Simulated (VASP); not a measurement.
# Al3H in VASP: further runs, part 2 of 2

VASP 6.6.1. The steps go on from the part before.

### Step 3. Single point, PBE (H over (3/6, 3/6) of the surface cell, its height relaxed)

INCAR

```
PREC = Accurate
ENCUT = 520
EDIFF = 1E-6
ISMEAR = 0
SIGMA = 0.1
LREAL = F
LASPH = T
NELM = 80
ALGO = Normal
ISIF = 2
LWAVE = F
LCHARG = F
LDIPOL = T
IDIPOL = 3
DIPOL = 0.5 0.5 0.346
GGA = PE
NBANDS = 13
```

KPOINTS

```
Automatic mesh
0
Gamma
  9 9 1
```

POSCAR

```
Al3H
1.0
    2.8567582918      0.0000000000      0.0000000000
    0.0000000000      2.8567582918      0.0000000000
    0.0000000000      0.0000000000     19.6746954375
Al H
3 1
Direct
    0.5000000000      0.5000000000      0.2033068320
    0.0000000000      0.0000000000      0.3092728611
    0.5000000000      0.5000000000      0.4154928580
    1.0000000000      1.0000000000      0.4551670414
```

Potentials or basis: VASP PAW PBE potentials, release 64 (Al, H).

Launch:

```
cat potpaw_PBE.64/Al/POTCAR potpaw_PBE.64/H/POTCAR > POTCAR
mpirun -np 1 vasp_std > vasp.out
```

OUTCAR:

```text
PREC = Accurate
   ENCUT = 520
   EDIFF = 1E-6
   ISMEAR = 0
   LREAL = F
   LASPH = T
   NELM = 80
   ISIF = 2
   GGA = PE

 ion  position               nearest neighbor table
   1  0.500  0.500  0.203-   2 2.90   2 2.90   2 2.90   2 2.90
   2  0.000  0.000  0.309-   1 2.90   1 2.90   1 2.90   1 2.90   3 2.91   3 2.91   3 2.91   3 2.91

   3  0.500  0.500  0.415-   2 2.91   2 2.91   2 2.91   2 2.91
   4  0.000  0.000  0.455-

  LATTYP: Found a simple tetragonal cell.
 ALAT       =     2.8567582918
 C/A-ratio  =     6.8870703881

[... 433 lines left out ...]
  --------------------------------------------------------------------------------------
  -------------------------------------------------------------------------------------
  Total       -2.8625163     -2.8625163      0.7933406      0.0000000      0.0000000      0.0000000
  in kB      -28.5629816    -28.5629816      7.9161721      0.0000000      0.0000000      0.0000000
  external PRESSURE =     -16.4032637 kB  Pullay stress =       0.0000000 kB

 VOLUME and BASIS-vectors are now :
 -----------------------------------------------------------------------------
  energy-cutoff  :      520.00
  volume of cell :      160.57
      direct lattice vectors                 reciprocal lattice vectors
     2.856758292  0.000000000  0.000000000     0.350047116  0.000000000  0.000000000
     0.000000000  2.856758292  0.000000000     0.000000000  0.350047116  0.000000000
     0.000000000  0.000000000 19.674695437     0.000000000  0.000000000  0.050826708

 POSITION                                       TOTAL-FORCE (eV/Angst)
 -----------------------------------------------------------------------------------
      1.42838      1.42838      4.00000         0.000000      0.000000     -0.027874
      0.00000      0.00000      6.08485         0.000000     -0.000000     -0.328823
      1.42838      1.42838      8.17470         0.000000      0.000000      0.352500
      0.00000      0.00000      8.95527        -0.000000      0.000000      0.004197
 -----------------------------------------------------------------------------------
    total drift:                               -0.000000     -0.000000     -0.000162

  FREE ENERGIE OF THE ION-ELECTRON SYSTEM (eV)
  ---------------------------------------------------
  free  energy   TOTEN  =       -13.2154295560 eV

  energy  without entropy=      -13.2086817330  energy(sigma->0) =      -13.21205564

 vacuum level on the upper side and lower side of the slab         3.722         3.961
```

stdout:

```text
POSCAR found type information on POSCAR AlH
 POSCAR found :  2 types and       4 ions
 scaLAPACK will be used
 LDA part: xc-table for (Slater+PW92), standard interpolation
 POSCAR, INCAR and KPOINTS ok, starting setup
 FFT: planning ... GRIDC
 FFT: planning ... GRID_SOFT
 FFT: planning ... GRID
 WAVECAR not read
 entering main loop
```

Wall time 52 s (1 thread of AMD EPYC 7R43 (Zen 3), shared host); peak memory 0.23 GiB.

What came out:

| Property | Result |
| --- | --- |
| Free energy | -13.2154 eV |
| Largest force | 0.352 eV/Å |
| Band gap on the k mesh | none (metal or under the smearing width) |

Forces in eV/Å, atoms in the order of the input:
```
Al   0.000  0.000 -0.028
Al   0.000  0.000 -0.329
Al   0.000  0.000  0.352
H    0.000  0.000  0.004
```

Levels at points of the mesh, in eV from the Fermi level:
| k point | band 2 | band 3 | band 4 | band 5 | band 6 | band 7 | band 8 | band 9 |
| --- | --- | --- | --- | --- | --- | --- | --- | --- |
| (0.00, 0.00, 0.00) | -8.78 | -5.86 | -2.47 | 1.69 | 3.66 | 4.28 | 5.56 | 5.88 |

### Step 4. Single point, PBE (H over (0/6, 2/6) of the surface cell, its height relaxed)

INCAR

```
SYSTEM = Al3H
ALGO = Normal
DIPOL = 0.5 0.5 0.353
EDIFF = 1E-6
ENCUT = 520
GGA = PE
IDIPOL = 3
ISIF = 2
ISMEAR = 0
LASPH = .True.
LCHARG = .True.
LDIPOL = .True.
LELF = .True.
LREAL = .False.
LVACPOTAV = .True.
LVHAR = .True.
LWAVE = .False.
NBANDS = 13
NELM = 60
PREC = Accurate
SIGMA = 0.1
```

KPOINTS

```
k-points
0
Gamma
  9 9 1
  0 0 0
```

Changes to POSCAR since step 3:

```diff
@@ -11,2 +11,2 @@
     0.5000000000      0.5000000000      0.4154928580
-    1.0000000000      1.0000000000      0.4551670414
+    0.5000000000      0.8333333333      0.4826021260
```

Potentials or basis: VASP PAW PBE potentials, release 64 (Al, H).

Launch:

```
cat potpaw_PBE.64/Al/POTCAR potpaw_PBE.64/H/POTCAR > POTCAR
mpirun -np 1 vasp_std > vasp.out
```

OUTCAR:

```text
SYSTEM = Al3H
   EDIFF = 1E-6
   ENCUT = 520
   GGA = PE
   ISIF = 2
   ISMEAR = 0
   LASPH = .True.
   LREAL = .False.
   NELM = 60
   PREC = Accurate

 ion  position               nearest neighbor table
   1  0.500  0.500  0.203-   2 2.90   2 2.90   2 2.90   2 2.90
   2  0.000  0.000  0.309-   1 2.90   1 2.90   1 2.90   1 2.90   3 2.91   3 2.91   3 2.91   3 2.91

   3  0.500  0.500  0.415-   4 1.63   2 2.91   2 2.91   2 2.91   2 2.91
   4  0.500  0.833  0.483-   3 1.63

  LATTYP: Found a simple tetragonal cell.
 ALAT       =     2.8567582918
 C/A-ratio  =     6.8870703881

  Lattice vectors:

 A1 = (   2.8567582918,   0.0000000000,   0.0000000000)
 A2 = (   0.0000000000,   2.8567582918,   0.0000000000)
 A3 = (   0.0000000000,   0.0000000000,  19.6746954375)

Analysis of symmetry for initial positions (statically):
=====================================================================
 Subroutine PRICEL returns:
 Original cell was already a primitive cell.

 Routine SETGRP: Setting up the symmetry group for a
 simple tetragonal supercell.

 Subroutine GETGRP returns: Found  2 space group operations
 (whereof  2 operations were pure point group operations)
 out of a pool of 16 trial point group operations.

[... 188 lines left out ...]
      7       3.8792      0.00000
      8       4.8949      0.00000
      9       5.4031      0.00000
     10       5.5683      0.00000
     11       5.8887      0.00000
     12       5.9178      0.00000
     13       6.7972      0.00000
[... 354 lines left out ...]
  band No.  band energies     occupation
      1      -5.4873      2.00000
      2      -4.3385      2.00000
      3      -3.3767      2.00000
      4      -2.4125      2.00000
      5      -1.1067      2.00000
      6       0.4145      0.00000
      7       0.7755      0.00000
      8       1.9614      0.00000
      9       2.4789      0.00000
     10       2.9144      0.00000
     11       3.5160      0.00000
     12       4.6036      0.00000
     13       5.0607      0.00000

 [... further k-points ...]
[... 5 lines left out ...]
  --------------------------------------------------------------------------------------
  -------------------------------------------------------------------------------------
  Total       -1.4802424     -1.6226660     -0.1514557      0.0000000      0.7027187      0.0000000
  in kB      -14.7702688    -16.1914117     -1.5112672      0.0000000      7.0119221      0.0000000
  external PRESSURE =     -10.8243159 kB  Pullay stress =       0.0000000 kB

 VOLUME and BASIS-vectors are now :
 -----------------------------------------------------------------------------
  energy-cutoff  :      520.00
  volume of cell :      160.57
      direct lattice vectors                 reciprocal lattice vectors
     2.856758292  0.000000000  0.000000000     0.350047116  0.000000000  0.000000000
     0.000000000  2.856758292  0.000000000     0.000000000  0.350047116  0.000000000
     0.000000000  0.000000000 19.674695437     0.000000000  0.000000000  0.050826708

 POSITION                                       TOTAL-FORCE (eV/Angst)
 -----------------------------------------------------------------------------------
      1.42838      1.42838      4.00000         0.000000     -0.058046     -0.083065
      0.00000      0.00000      6.08485         0.000000      0.035487      0.231509
      1.42838      1.42838      8.17470         0.000000     -0.382373     -0.148126
      1.42838      2.38063      9.49505         0.000000      0.404932     -0.000319
 -----------------------------------------------------------------------------------
    total drift:                               -0.000000     -0.000030     -0.000080

  FREE ENERGIE OF THE ION-ELECTRON SYSTEM (eV)
  ---------------------------------------------------
  free  energy   TOTEN  =       -13.4354171804 eV

  energy  without entropy=      -13.4295793838  energy(sigma->0) =      -13.43249828

 vacuum level on the upper side and lower side of the slab         4.300         3.732
```

Wall time 1.9 min (1 thread of AMD EPYC 7R43 (Zen 3), shared host); peak memory 0.23 GiB.

Results:

| Item | Value |
| --- | --- |
| Free energy | -13.4354 eV |
| Largest force | 0.410 eV/Å |
| Band gap on the k mesh | none (metal or under the smearing width) |
| Work function of the upper face | 4.69 eV |
| Work function of the lower face | 4.12 eV |

Forces in eV/Å, atoms in the order of the input:
```
Al   0.000 -0.058 -0.083
Al   0.000  0.035  0.232
Al   0.000 -0.382 -0.148
H    0.000  0.405  0.000
```

Levels at points of the mesh, in eV from the Fermi level:
```tsv
k point	band 2	band 3	band 4	band 5	band 6	band 7	band 8	band 9
(0.00, 0.00, 0.00)	-8.66	-6.14	-3.13	0.75	3.50	4.27	5.28	5.79
```

### Step 5. The runs side by side

| cell | gap on the mesh (eV) | largest force (eV/Å) |
| --- | --- | --- |
| H over (0/6, 0/6) of the surface cell, its height relaxed | none | 0.50 |
| H over (3/6, 3/6) of the surface cell, its height relaxed | none | 0.35 |
| H over (0/6, 2/6) of the surface cell, its height relaxed | none | 0.41 |

Alike in all rows: task single point; level PBE; potentials or basis VASP PAW PBE potentials, release 64 (Al, H); no spin polarisation; k mesh 9 × 9 × 1; cutoff (eV) 520; smearing gaussian 0.1 eV.

Total energies depend on the potentials used, so only differences within one code and one set of settings carry meaning.
